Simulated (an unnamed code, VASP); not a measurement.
## TaC: VASP beside the unnamed code

One calculation is typed for both programs; each brings its own data sets. How far apart do they land? The cell is taken from a series of runs on this material, whose earlier steps may have relaxed, scaled, displaced or heated it; both programs get it as it stands.

Program: the unnamed code. Level of theory: plane waves, with VASP 6.6.1 beside it; LDA. Results are calculated unless marked as measured.

**1. The structure**

It takes space group I4/mmm (No. 139, tetragonal). The conventional cell has a = 3.183 Å, b = 3.183 Å, c = 4.391 Å, α = 90.00°, β = 90.00°, γ = 90.00°. Nearest to C lie 6 Ta at 2.20 to 2.25 Å. Ta has 6 C at 2.20 to 2.25 Å nearest. Farther neighbours are not listed.

**2. The unnamed code: zone-centre phonons, LDA**

The unnamed code runs on its PAW soft_1 files.

Second derivatives magnify differences that forces hide, and they need a tight electronic threshold.

File input.yaml:

```yaml
crystal:
  lattice:
    - [0.0, 2.2510220657, 2.1952835942]
    - [2.2510220657, 0.0, 2.1952835942]
    - [2.2510220657, 2.2510220657, 0.0]
  atoms:
    - { symbol: C, position: [0.5, 0.5, 0.5] }
    - { symbol: Ta, position: [0.0, 0.0, 0.0] }
kpoints:
  mp_grid: { grid: [16, 16, 16] }
hamiltonian:
  xc: lda
  pseudopotentials: { kind: paw, paw: { folder: soft_1 }, xc_functional: pbe }
scf:
  occupations: { method: methfessel_paxton, width: 0.2 }
output:
  eigenvalues: true
phonons:
  method: dfpt
```

Launch:

```sh
$ dft run input.yaml --threads 4 --pin off --max-ram 10240MiB --backend cpu --events-out ev --progress --plain --runs-dir out
```

Numbers of over 12 decimals in the logs are rounded to 6 here.

The log of the run:

```text
zone centre: on kpoints.mp_grid the ground state, and the responses unless they are solved on pairs of k-points, stand on 621 of the mesh's 4096 k-points, reduced under 8 symmetry operations, with k and −k counted as one. Each operation leaves every solved displacement unchanged or reverses it
Engine: dft, x86_64-unknown-linux-gnu
Pseudopotentials: kind: paw
Pseudopotential: C, paw, valence charge 4, recommended cutoff 420 eV (normal), soft_1/C.paw
Pseudopotential: Ta, paw, valence charge 13, recommended cutoff 420 eV (normal), soft_1/Ta.paw
Functional definition: SPW92
  exchange = slater_x
  correlation = pw_c
Crystal: 2 atoms, lattice volume = 22.247 Å³
Basis set: ecut = 420 eV, 427 PW (Γ), exchange–correlation on 48×48×48 points (8 copies of the dense FFT grid, shifted against one another)
Bands: 13, of which v1, the nominal top of the filled ones, is band 9 counted from 1 (8 counted from 0)
Symmetry: 16 space group operations
k-points: 621 of 4096 (irreducible under 8 space group operations)
Non-local potential: C, projectors of the file, l = 0: 2, l = 1: 2, l = 2: 1
Non-local potential: Ta, projectors of the file, l = 0: 3, l = 1: 2, l = 2: 2, l = 3: 1
PAW form: soft (Blöchl's): semilocal exchange-correlation on the pseudo side does not see the compensation charge
PAW frozen core: C, regenerated for the run's functional, and the local potential with it (the file was generated under x = pbe(κ = 0.804, μ = 0.219515), c = pbe(β = 0.066725))
PAW frozen core: Ta, regenerated for the run's functional, and the local potential with it (the file was generated under x = pbe(κ = 0.804, μ = 0.219515), c = pbe(β = 0.066725))
PAW one-centre angular grid: C, 110 points (default); XC on 64 Gauss nodes
PAW one-centre angular grid: Ta, 590 points (default); XC on 64 Gauss nodes
Initial density: superposition of atomic densities (chi_scale 0.1, normalization cell, long waves kept (reshape's long-wave potential 0.00 eV rms))
Initial wavefunctions: pseudopotential atomic-orbital guess
Functional: x = slater, c = lda
SCF iter   1: F=—  HF=-9928.573761 eV  |F-HF|=—  |Δ(HF+E_count)|=         —  Δρ=1.05e-1  dr2=3.48e0  ethr=3.10e-3  ⟨swp⟩=5.0  Hψ=87631  notcnv=0
automatic band count: the SCF goes on with 17 bands, as 13 were too few: they end inside the smearing window of the response
preconditioner: auto → none  [metal: Δε(μ)=0.005 eV  Ē_g=15.075 eV  σ=0.200 eV  W_gap=0.02  n_scr=8 (ndim 8)  ℏωp=23.6 eV  f_vac=0.000  D(μ)=0.60/eV (n_scr^D=0)  sad-step TF]
SCF iter   2: F=—  HF=-9928.187590 eV  |F-HF|=—  |Δ(HF+E_count)|=   3.86e-1  S|Δr|=    0.00e0  Δρ=7.82e-2  dr2=1.94e0  ethr=3.10e-3  ⟨swp⟩=1.6  Hψ=15998  notcnv=0  defer=403
SCF iter   3: F=—  HF=-9927.710887 eV  |F-HF|=—  |Δ(HF+E_count)|=   4.77e-1  S|Δr|=    0.00e0  Δρ=1.77e-2  dr2=9.52e-2  ethr=3.10e-3  ⟨swp⟩=2.1  Hψ=14696  notcnv=0  defer=403
SCF iter   4: F=—  HF=-9927.686754 eV  |F-HF|=—  |Δ(HF+E_count)|=   2.41e-2  S|Δr|=    0.00e0  Δρ=8.43e-4  dr2=8.17e-5  ethr=5.60e-4  ⟨swp⟩=1.1  Hψ=15308  notcnv=0  defer=1582
SCF iter   5: F=—  HF=-9927.686802 eV  |F-HF|=—  |Δ(HF+E_count)|=   4.80e-5  S|Δr|=    0.00e0  Δρ=9.55e-5  dr2=9.40e-7  ethr=4.81e-7  ⟨swp⟩=2.1  Hψ=11847  notcnv=0  defer=1588
SCF iter   6: F=—  HF=-9927.686802 eV  |F-HF|=—  |Δ(HF+E_count)|=   4.88e-7  S|Δr|=    0.00e0  Δρ=1.53e-5  dr2=4.07e-8  ethr=5.53e-9  ⟨swp⟩=2.4  Hψ=13645  notcnv=0  defer=1666
SCF iter   7: F=—  HF=-9927.686802 eV  |F-HF|=—  |Δ(HF+E_count)|=   6.55e-9  S|Δr|=    0.00e0  Δρ=2.60e-6  dr2=1.27e-9  ethr=2.39e-10  ⟨swp⟩=2.0  Hψ=11200  notcnv=0  defer=1666
SCF iter   8: F=-9927.686802 eV  HF=-9927.686802 eV  |F-HF|=3.64e-12  |Δ(HF+E_count)|=  1.69e-10  S|Δr|=    0.00e0  Δρ=2.21e-7  dr2=6.22e-12  ethr=1.00e-12  ⟨swp⟩=9.8  Hψ=55820  notcnv=0
SCF 1 converged in 8 iterations: F = -9927.686802 eV  dr2 = 6.22e-12
  greatest PAW one-centre occupation: 0.999 electrons in one spin orbital (limit 2), on the Ta atom at site 1 (counted from 0), in its partial waves of l = 0
DFPT response loops at Γ: preconditioner auto → Kerker (q_TF=auto, 2.609 Å⁻¹) (partly filled bands, converged f_vac=0.000); β = 1.00, the filter's whole step (`scf.mixing.beta` (0.50) is not read by the response loops under this deck's `scf.mixing.preconditioner`; to damp them name `kerker` or `kerker_dos`, under which they read `scf.mixing.beta`, and type it under 1.00, their step now; both keys bind the ground state too); Broyden in place of MSR1
SCF converged after 8 iterations
Stability not checked: this state was not tested for a lower state beside it, because cold or Methfessel-Paxton smearing, or corrected tetrahedra, fill the levels in a way that the test cannot read (fill_not_monotonic; see scf.lower_state_search)
Free energy (F): -9927.686802 eV
Harris-Foulkes:  -9927.686802 eV  (|F-HF|=3.64e-12)
Internal energy: -9927.688398 eV  (E = F + TS)
E sigma→0 (E₀):  -9927.687201 eV
Entropy (-TS):   0.001597 eV (0.798 meV/atom)
Fermi energy:    19.417550 eV
--- Per-component energies (eV) ---
  E_band       = -73.195621
  E_kinetic    = 480.028240
  E_local      = -557.018399  (includes V_loc(G=0)·N_el)
  E_nonlocal   = 18.537199
  E_hartree    = 197.232415
  E_xc         = -366.295270
  E_vxc        = -293.247513  (∫ρ·V_xc dr)
  E_paw        = -8150.081701  (= ΣΔE_a)
  E_vpaw       = -115.960074  (= ΣTr[D̂ρ^β])
  E_aug_tail   = 0.000124  (compensation charges beyond the density's cutoff)
  E_ewald      = -1550.412836
  E_core_change = 0.321830  (= ΣΔE_core)
  E_smearing   = 0.001597  (= −TS)
  E_closure    = -0.000000  (closes the sum)
  Σ components = -9927.686802   (vs F -9927.686802, Δ=0.00e0)
--- Band table (eV; the first three rows and the last of 621) ---
  k-point 0: bands = [... 5 lower, 17.9807, 17.9807, 18.2646, 18.9137, 18.9137, 19.0558, 19.8839, 20.1765, ... 4 higher]
  k-point 1: bands = [... 5 lower, 17.4788, 17.7346, 17.9332, 18.5289, 18.6348, 19.3160, 20.7331, 21.0131, ... 4 higher]
  k-point 2: bands = [... 5 lower, 16.4784, 16.8978, 17.0586, 18.6903, 18.7870, 19.7248, 22.0525, 22.3595, ... 4 higher]
  k-point 620: bands = [... 5 lower, 14.8799, 15.1058, 17.5922, 17.5922, 22.0072, 23.4388, 23.4388, 26.3561, ... 4 higher]
--- Phonons (Γ-DFPT): 4 representative perturbations + reference, on 621 of 4096 k-points (Σ response iterations 12) ---
  k mesh reduced under 8 symmetry operations, with k and −k counted as one. Each operation leaves every solved displacement unchanged or reverses it
  ASR residual: 1.486e-4 → 0.000e0 eV/Å²; symmetrization residual: 1.029e-6 eV/Å²
  ASR residual per site (eV/Å²): 1.49e-4 7.11e-5
  Γ frequencies (cm⁻¹): 0.00 0.00 0.00 502.93 502.93 595.22
  non-analytic LO–TO correction: not included (Born effective charges unavailable; polar crystals: no LO–TO splitting at Γ)
```

It took 27 s on 4 threads of Intel Xeon at 2.70GHz, shared host; peak memory 0.85 GiB.

[end of part 1 of 2]

[Lines on the potential files, build, host, timing and source positions are cut from VASP's logs without a mark.]

[Logs are printed without paths, hosts, clocks, repeated set-up lines and the standing remarks that a program may print on its own settings, such as how far it seeks lower states.]

[Hosts, paths, dates, database ids (printed as entryN), source tags and the programs' standing remarks are cut or masked in the printed files.]

[VASP runs that did not converge can be left out without a line of their own.]
